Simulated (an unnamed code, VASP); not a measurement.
# CdSe: VASP beside the unnamed code

Wanted: the spread between two codes on one cell, functional and k mesh.

Calculated with the unnamed code; plane waves, with VASP 6.6.1 beside it; single point at r2SCAN.

### 1. Starting point

The structure is triclinic, space group P1 (No. 1). Conventional cell: a = 4.342 Å, b = 4.342 Å, c = 4.342 Å, α = 60.00°, β = 60.00°, γ = 60.00°. Cd has 4 Se at 2.60 to 2.75 Å nearest. Se has 4 Cd at 2.60 to 2.75 Å nearest. Farther neighbours and most contacts between anions are not listed.

### 2. The unnamed code: single point, r2SCAN

The unnamed code runs on its default PAW (the set named soft_2) files.

With cell and atoms fixed, the geometry can't cause a difference; cores, projectors, grids and the points listed under the comparison can.

input.yaml

```yaml
crystal:
  lattice:
    - [0.0, 3.0702711986, 3.0702711986]
    - [3.0702711986, 0.0, 3.0702711986]
    - [3.0702711986, 3.0702711986, 0.0]
  atoms:
    - { symbol: Cd, position: [-0.00774, 0.010439, 0.003535] }
    - { symbol: Se, position: [0.766613, 0.75053, 0.736215] }
hamiltonian:
  xc: r2scan
  pseudopotentials: { kind: paw }
kpoints:
  mp_grid: { grid: [8, 8, 8] }
scf:
  occupations: { method: fermi_dirac, width: 0.5 }
  n_extra_bands: 4
output:
  forces: true
  stress: true
  eigenvalues: true
```

Run with:

```
$ dft run input.yaml --threads 2 --pin off --max-ram 4608MiB --backend cpu --events-out ev --progress --plain --runs-dir out
```

Numbers of over 12 decimals in the logs are rounded to 6 here.

Log:

```text
scf.n_extra_bands = 4 over 18 filled bands (N_el = 36.0): the run solves 22 bands
Engine: dft, x86_64-unknown-linux-gnu
Pseudopotentials: kind: paw
Pseudopotential: Cd, paw, valence charge 20, recommended cutoff 500 eV (meta_gga), Cd.paw
Pseudopotential: Se, paw, valence charge 16, recommended cutoff 500 eV (meta_gga), Se.paw
Functional definition: r2SCAN
  parameter k0 = 0.174
  parameter k1 = 0.065
  parameter a1 = 4.9479
  exchange = r2scan_x(k0 = k0, k1 = k1, a1 = a1)
  correlation = r2scan_c
Crystal: 2 atoms, lattice volume = 57.884 Å³
Basis set: ecut = 500 eV, 1459 PW (Γ), exchange–correlation on 128×128×128 points (64 copies of the dense FFT grid, shifted against one another)
Bands: 22, of which v1, the nominal top of the filled ones, is band 18 counted from 1 (17 counted from 0)
Symmetry: 1 space group operations
Space group: P1 (ITA 1), of the structure as read, at distance tolerance 3.9e-5 Å
k-points: 260 of 512 (time reversal used)
Non-local potential: Cd, projectors of the file, l = 0: 3, l = 1: 2, l = 2: 2, l = 3: 1
Non-local potential: Se, projectors of the file, l = 0: 2, l = 1: 2, l = 2: 3, l = 3: 1
PAW form: soft (Blöchl's): semilocal exchange-correlation on the pseudo side does not see the compensation charge
PAW frozen core: Cd, regenerated for the run's functional (the file was generated under x = pbe(κ = 0.804, μ = 0.219515), c = pbe(β = 0.066725))
PAW frozen core: Se, regenerated for the run's functional (the file was generated under x = pbe(κ = 0.804, μ = 0.219515), c = pbe(β = 0.066725))
PAW one-centre angular grid: Cd, 590 points (default); XC on 160 Gauss nodes
PAW one-centre angular grid: Se, 590 points (default); XC on 160 Gauss nodes
Initial density: superposition of atomic densities (neutral atoms: chi_scale 0, normalization atom), corrected by the library's trained network
Initial wavefunctions: pseudopotential atomic-orbital guess
Functional: x = r2scan, c = r2scan; τ floored in thin density (d = 2e-4 eV/Å³)
SCF iter   1: F=—  HF=-13747.844273 eV  |F-HF|=—  |Δ(HF+E_count)|=         —  Δρ=4.77e-3  dr2=7.18e-3  dr2_τ=1.43e-2  ethr=1.77e-3  ⟨swp⟩=5.0  Hψ=22771  notcnv=0
preconditioner: auto → none  [metal: Δε(μ)=0.881 eV  Ē_g=12.734 eV  σ=0.500 eV  W_gap=0.41  n_scr=14 (ndim 8)  ℏωp=20.7 eV  f_vac=0.213  D(μ)=0.13/eV (n_scr^D=0)  sad-step TF]
SCF iter   2: F=—  HF=-13747.851804 eV  |F-HF|=—  |Δ(HF+E_count)|=   7.53e-3  Δρ=2.87e-3  dr2=2.51e-3  dr2_τ=4.40e-4  ethr=1.99e-5  ⟨swp⟩=2.0  Hψ=11546  notcnv=0
SCF iter   3: F=—  HF=-13747.852867 eV  |F-HF|=—  |Δ(HF+E_count)|=   1.06e-3  Δρ=6.78e-4  dr2=1.83e-4  dr2_τ=2.13e-5  ethr=6.96e-6  ⟨swp⟩=2.6  Hψ=9432  notcnv=0
SCF iter   4: F=—  HF=-13747.852961 eV  |F-HF|=—  |Δ(HF+E_count)|=   9.40e-5  Δρ=2.81e-4  dr2=4.65e-5  dr2_τ=2.19e-6  ethr=5.07e-7  ⟨swp⟩=2.0  Hψ=9672  notcnv=0
SCF iter   5: F=—  HF=-13747.852939 eV  |F-HF|=—  |Δ(HF+E_count)|=   2.18e-5  Δρ=6.34e-5  dr2=1.03e-6  dr2_τ=1.81e-7  ethr=1.29e-7  ⟨swp⟩=3.0  Hψ=12103  notcnv=0
SCF iter   6: F=-13747.852941 eV  HF=-13747.852941 eV  |F-HF|=9.68e-10  |Δ(HF+E_count)|=   2.11e-6  Δρ=7.47e-6  dr2=2.72e-8  dr2_τ=5.56e-9  ethr=2.78e-10  ⟨swp⟩=4.0  Hψ=30351  notcnv=0
SCF 1 converged in 6 iterations: F = -13747.852941 eV  dr2 = 2.72e-8
  greatest PAW one-centre occupation: 1.001 electrons in one spin orbital (limit 2), on the Cd atom at site 0 (counted from 0), in its partial waves of l = 1
SCF converged after 6 iterations
Free energy (F): -13747.852941 eV
Harris-Foulkes:  -13747.852941 eV  (|F-HF|=9.68e-10)
Internal energy: -13747.691918 eV  (E = F + TS)
E sigma→0 (E₀):  -13747.772430 eV
Entropy (-TS):   -0.161023 eV (-80.512 meV/atom)
Fermi energy:    8.122170 eV
--- Per-component energies (eV) ---
  E_band       = -940.570869
  E_kinetic    = 624.145071
  E_local      = -6447.890036  (includes V_loc(G=0)·N_el)
  E_nonlocal   = -560.716684
  E_hartree    = 3063.747321
  E_xc         = -266.520647
  E_vxc        = -351.531986  (∫ρ·V_xc dr)
  E_paw        = -6031.332047  (= ΣΔE_a)
  E_vpaw       = -354.613892  (= ΣTr[D̂ρ^β])
  E_aug_tail   = -0.000201  (compensation charges beyond the density's cutoff)
  E_vtau       = 22.546266  (kinetic-family band-sum trace: ∫τ·v_τ [+ j·A + Jᵃ·Aᵃ] dr)
  E_ewald      = -4126.795154
  E_core_change = -2.329541  (= ΣΔE_core)
  E_smearing   = -0.161023  (= −TS)
  E_closure    = 0.000000  (closes the sum)
  Σ components = -13747.852941   (vs F -13747.852941, Δ=0.00e0)
--- Forces (eV/Å), atoms counted from 1 ---
  atom   1  Cd    -0.35764651     0.03813989     0.17249309
  atom   2  Se     0.35749603    -0.03811324    -0.17241775
  max |Σ_I F_I| component: 1.50e-4 eV/Å
--- Stress (GPa, compression-positive) ---
        0.258919       0.660367       0.189740
        0.660367       0.405720      -1.345276
        0.189740      -1.345276       0.371146
  P = ⅓ Tr σ = 0.3453 GPa (3.453 kbar)
--- Band table (eV; the first three rows and the last of 260) ---
  k-point 0: bands = [... 14 lower, -0.9793, 6.7015, 6.7530, 6.7958, 7.8030, 13.2299, 13.2577, 13.3110]
  k-point 1: bands = [... 14 lower, -0.9811, 5.6031, 6.6097, 6.6797, 8.7285, 13.0265, 13.4227, 13.5085]
  k-point 2: bands = [... 14 lower, -0.9785, 4.1277, 6.3049, 6.4270, 9.5232, 13.1559, 13.6797, 13.9120]
  k-point 259: bands = [... 14 lower, -0.6890, 2.5410, 5.9256, 6.1682, 9.5871, 13.4655, 13.9320, 14.4717]
```

Elapsed: 31 s, on 2 threads of Intel Xeon at 2.80GHz (Skylake/Cascade Lake), shared host; peak memory 0.8 GiB.

The run ends at a pressure of 0.35 GPa, with forces up to 0.40 eV/Å.

### 3. VASP: single point, r2SCAN

The same cell, functional, mesh and smearing now go to VASP, with its own data sets and cutoff.

Lines of VASP's logs that name or quote its potential files are left out.

INCAR

```
SYSTEM = CdSe
PREC = Accurate
ENCUT = 400
EDIFF = 1E-06
NELM = 100
ISMEAR = -1
SIGMA = 0.5
LREAL = .FALSE.
ALGO = Normal
METAGGA = R2SCAN
LASPH = .TRUE.
NBANDS = 15
LORBIT = 11
LWAVE = .FALSE.
LCHARG = .FALSE.
KPAR = 2
ISIF = 2
```

POSCAR

```
CdSe
1.0
    0.0000000000      3.0702711986      3.0702711986
    3.0702711986      0.0000000000      3.0702711986
    3.0702711986      3.0702711986      0.0000000000
Cd Se
1 1
Direct
   -0.0077400000      0.0104390000      0.0035350000
    0.7666130000      0.7505300000      0.7362150000
```

KPOINTS

```
Automatic mesh
0
Gamma
8 8 8
0 0 0
```

PAW data sets: Cd and Se (PBE family, release 64).

Run with:

```
$ mpirun -np 2 vasp_std
```

Log:

```text
[banner, memory and clock lines left out]
running    2 mpi-ranks, on    1 nodes
 distrk:  each k-point on    1 cores,    2 groups
 distr:  one band on    1 cores,    1 groups

 POSCAR found type information on POSCAR CdSe
 POSCAR found :  2 types and       2 ions
|                                                                             |
|               ----> ADVICE to this user running VASP <----                  |
|                                                                             |
|     You enforced a specific xc type in the INCAR file but a different       |
|     [... a line on the potential file left out ...]
|     I HOPE YOU KNOW WHAT YOU ARE DOING!                                     |
|                                                                             |

 LDA part: xc-table for (None), standard interpolation
 POSCAR, INCAR and KPOINTS ok, starting setup
 FFT: planning ... GRIDC
 FFT: planning ... GRID_SOFT
 FFT: planning ... GRID
 WAVECAR not read
 entering main loop
       N       E                     dE             d eps       ncg     rms          rms(c)
DAV:   1     0.585665885382E+02    0.58567E+02   -0.77843E+03  8056   0.883E+02
DAV:   2    -0.373584811535E+02   -0.95925E+02   -0.91540E+02  9319   0.242E+02
DAV:   3    -0.408131866970E+02   -0.34547E+01   -0.34479E+01  9095   0.487E+01
DAV:   4    -0.408262702769E+02   -0.13084E-01   -0.13083E-01 10075   0.297E+00
DAV:   5    -0.408263559450E+02   -0.85668E-04   -0.85667E-04  9417   0.212E-01    0.566E+00
DAV:   6    -0.359503887027E+02    0.48760E+01   -0.31586E+00  7905   0.250E+01    0.737E+00
DAV:   7    -0.359156249161E+02    0.34764E-01   -0.21545E-01  9123   0.493E+00    0.435E+00
DAV:   8    -0.359255733116E+02   -0.99484E-02   -0.76437E-02  8941   0.300E+00    0.820E-01
DAV:   9    -0.359297558515E+02   -0.41825E-02   -0.72704E-03 10222   0.694E-01    0.233E-01
DAV:  10    -0.359297362625E+02    0.19589E-04   -0.24134E-03  9102   0.503E-01    0.124E-01
DAV:  11    -0.359296894784E+02    0.46784E-04   -0.12578E-04  9655   0.165E-01    0.628E-02
DAV:  12    -0.359296796429E+02    0.98355E-05   -0.14144E-04  8752   0.146E-01    0.142E-02
DAV:  13    -0.359296782986E+02    0.13443E-05   -0.44178E-06  9410   0.301E-02    0.275E-03
DAV:  14    -0.359296779592E+02    0.33931E-06   -0.50667E-07  4670   0.786E-03
   1 F= -.35929678E+02 E0= -.35848962E+02  d E =-.161432E+00
```

OUTCAR, selected parts (step 3):

```text
ion  position               nearest neighbor table
   1  0.992  0.010  0.004-   2 2.60   2 2.63   2 2.67   2 2.75
   2  0.767  0.751  0.736-   1 2.60   1 2.63   1 2.67   1 2.75

  LATTYP: Found a face centered cubic cell.
 ALAT       =     6.1405423972

 Subroutine GETGRP returns: Found  1 space group operations
 (whereof  1 operations were pure point group operations)

The static configuration has the point symmetry C_1 .

 Found    260 irreducible k-points:

   k-points           NKPTS =    260   k-points in BZ     NKDIM =    260   number of bands    NBANDS=     15

   dimension x,y,z NGX =    28 NGY =   28 NGZ =   28
   dimension x,y,z NGXF=    56 NGYF=   56 NGZF=   56

   ENCUT  =  400.0 eV  29.40 Ry    5.42 a.u.   7.08  7.08  7.08*2*pi/ulx,y,z

   NELECT =      18.0000    total number of electrons

 k-points in reciprocal lattice and weights: Automatic mesh
   0.00000000  0.00000000  0.00000000       0.002
   0.12500000  0.00000000  0.00000000       0.004
   0.00000000  0.12500000  0.00000000       0.004
   0.00000000  0.00000000  0.12500000       0.004
   0.12500000  0.12500000  0.12500000       0.004
   0.25000000  0.00000000  0.00000000       0.004
   0.00000000  0.25000000  0.00000000       0.004
   0.00000000  0.00000000  0.25000000       0.004
   0.25000000  0.25000000  0.25000000       0.004
[...]
0.25000000 -0.25000000  0.50000000       0.004
   0.50000000  0.25000000 -0.25000000       0.004

 average (electrostatic) potential at core
       1 -45.7188       2 -61.0642

 E-fermi :   1.7641

 k-point     1 :       0.0000    0.0000    0.0000
  band No.  band energies     occupation
    ...
      6      -7.2891      2.00000
      7       0.3477      1.88884
      8       0.3999      1.87737
      9       0.4439      1.86685
     10       1.4390      1.31412
     11       6.8589      0.00008
     12       6.8879      0.00007
     13       6.9424      0.00006
     14      10.5959      0.00000
     15      11.9789      0.00000

 k-point     2 :       0.1250    0.0000    0.0000
  band No.  band energies     occupation
    ...
      5      -7.2898      2.00000
      6      -7.2879      2.00000
      7      -0.6311      1.98352
      8       0.2363      1.91005
      9       0.2996      1.89853
     10       2.3239      0.49218
     11       6.5884      0.00013
     12       7.0507      0.00005
     13       7.1341      0.00004
     14      11.2285      0.00000
    ...

 k-point     3 :       0.0000    0.1250    0.0000
  band No.  band energies     occupation
    ...
      5      -7.2909      2.00000
      6      -7.2900      2.00000
      7      -0.7323      1.98652
      8       0.2389      1.90961
      9       0.3320      1.89210
     10       2.3652      0.46220
     11       6.6377      0.00012
     12       7.0406      0.00005
     13       7.1651      0.00004
     14      11.1585      0.00000
    ...

  Total        0.0427186      0.0967595      0.0842262      0.2467751     -0.5033030      0.0720361
  in kB        1.1824078      2.6782070      2.3312968      6.8304877    -13.9309226      1.9938860
  external PRESSURE =       2.0639705 kB  Pullay stress =       0.0000000 kB

  energy-cutoff  :      400.00
  volume of cell :       57.88
      direct lattice vectors                 reciprocal lattice vectors
     0.000000000  3.070271199  3.070271199    -0.162852063  0.162852063  0.162852063
     3.070271199  0.000000000  3.070271199     0.162852063 -0.162852063  0.162852063
     3.070271199  3.070271199  0.000000000     0.162852063  0.162852063 -0.162852063

 POSITION                                       TOTAL-FORCE (eV/Angst)
 -----------------------------------------------------------------------------------
      0.04290      3.05736      3.07856        -0.366764      0.039297      0.176415
      4.56471      4.61409      4.65804         0.366764     -0.039297     -0.176415
 -----------------------------------------------------------------------------------
    total drift:                               -0.000251      0.000725     -0.002480

  FREE ENERGIE OF THE ION-ELECTRON SYSTEM (eV)
  ---------------------------------------------------
  free  energy   TOTEN  =       -35.9296779592 eV

  energy  without entropy=      -35.7682463018  energy(sigma->0) =      -35.84896213

 total charge
# of ion       s       p       d       tot
------------------------------------------
    1        0.426   0.292   9.566  10.283
    2        1.443   2.432   0.021   3.896
--------------------------------------------------
tot          1.869   2.724   9.586  14.179

[... 3 further parts left out ...]
```

The run ends at a pressure of 0.21 GPa, with forces up to 0.41 eV/Å.

### 4. Side by side

Known differences besides the PAW data sets themselves: VASP keeps PBE cores, the unnamed code makes them for the functional; the data sets hold 36 valence electrons in the unnamed code (default PAW (the set named soft_2) files) and 18 in VASP; the cutoff is 500 eV in the unnamed code and 400 eV in VASP. Total energies have different zeros and are not compared.

Compared:

| quantity | unnamed code | VASP | difference |
| --- | --- | --- | --- |
| pressure (GPa) | 0.35 | 0.21 | +0.14 |

Forces (eV/Å; atoms numbered as in POSCAR):

| atom | unnamed code x, y, z | VASP x, y, z |
| --- | --- | --- |
| Cd1 | -0.358, 0.038, 0.172 | -0.367, 0.039, 0.176 |
| Se2 | 0.357, -0.038, -0.172 | 0.367, -0.039, -0.176 |

The forces differ by 5.8 meV/Å r.m.s., which is 2.5 % of the r.m.s. force of 0.24 eV/Å (both taken over all components). The unnamed code's pressure holds a Pulay correction of 0.04 GPa; VASP's holds none.

### 5. What came out

```yaml
r_m_s_force_difference_single_point_r2scan: 2.5 % of the r.m.s. force
```

In words: The r.m.s. force difference is 2.5 % of the r.m.s. force (single point, r2SCAN), within the 3 % picked in this series as the mark of a large difference. Differences of this kind measure data sets and numerical settings, not the functional's error against experiment.

[Lines on the potential files, build, host, timing and source positions are cut from VASP's logs without a mark.]

[Logs are printed without paths, hosts, clocks, repeated set-up lines and the standing remarks that a program may print on its own settings, such as how far it seeks lower states.]

[Hosts, paths, dates, database ids (printed as entryN), source tags and the programs' standing remarks are cut or masked in the printed files.]
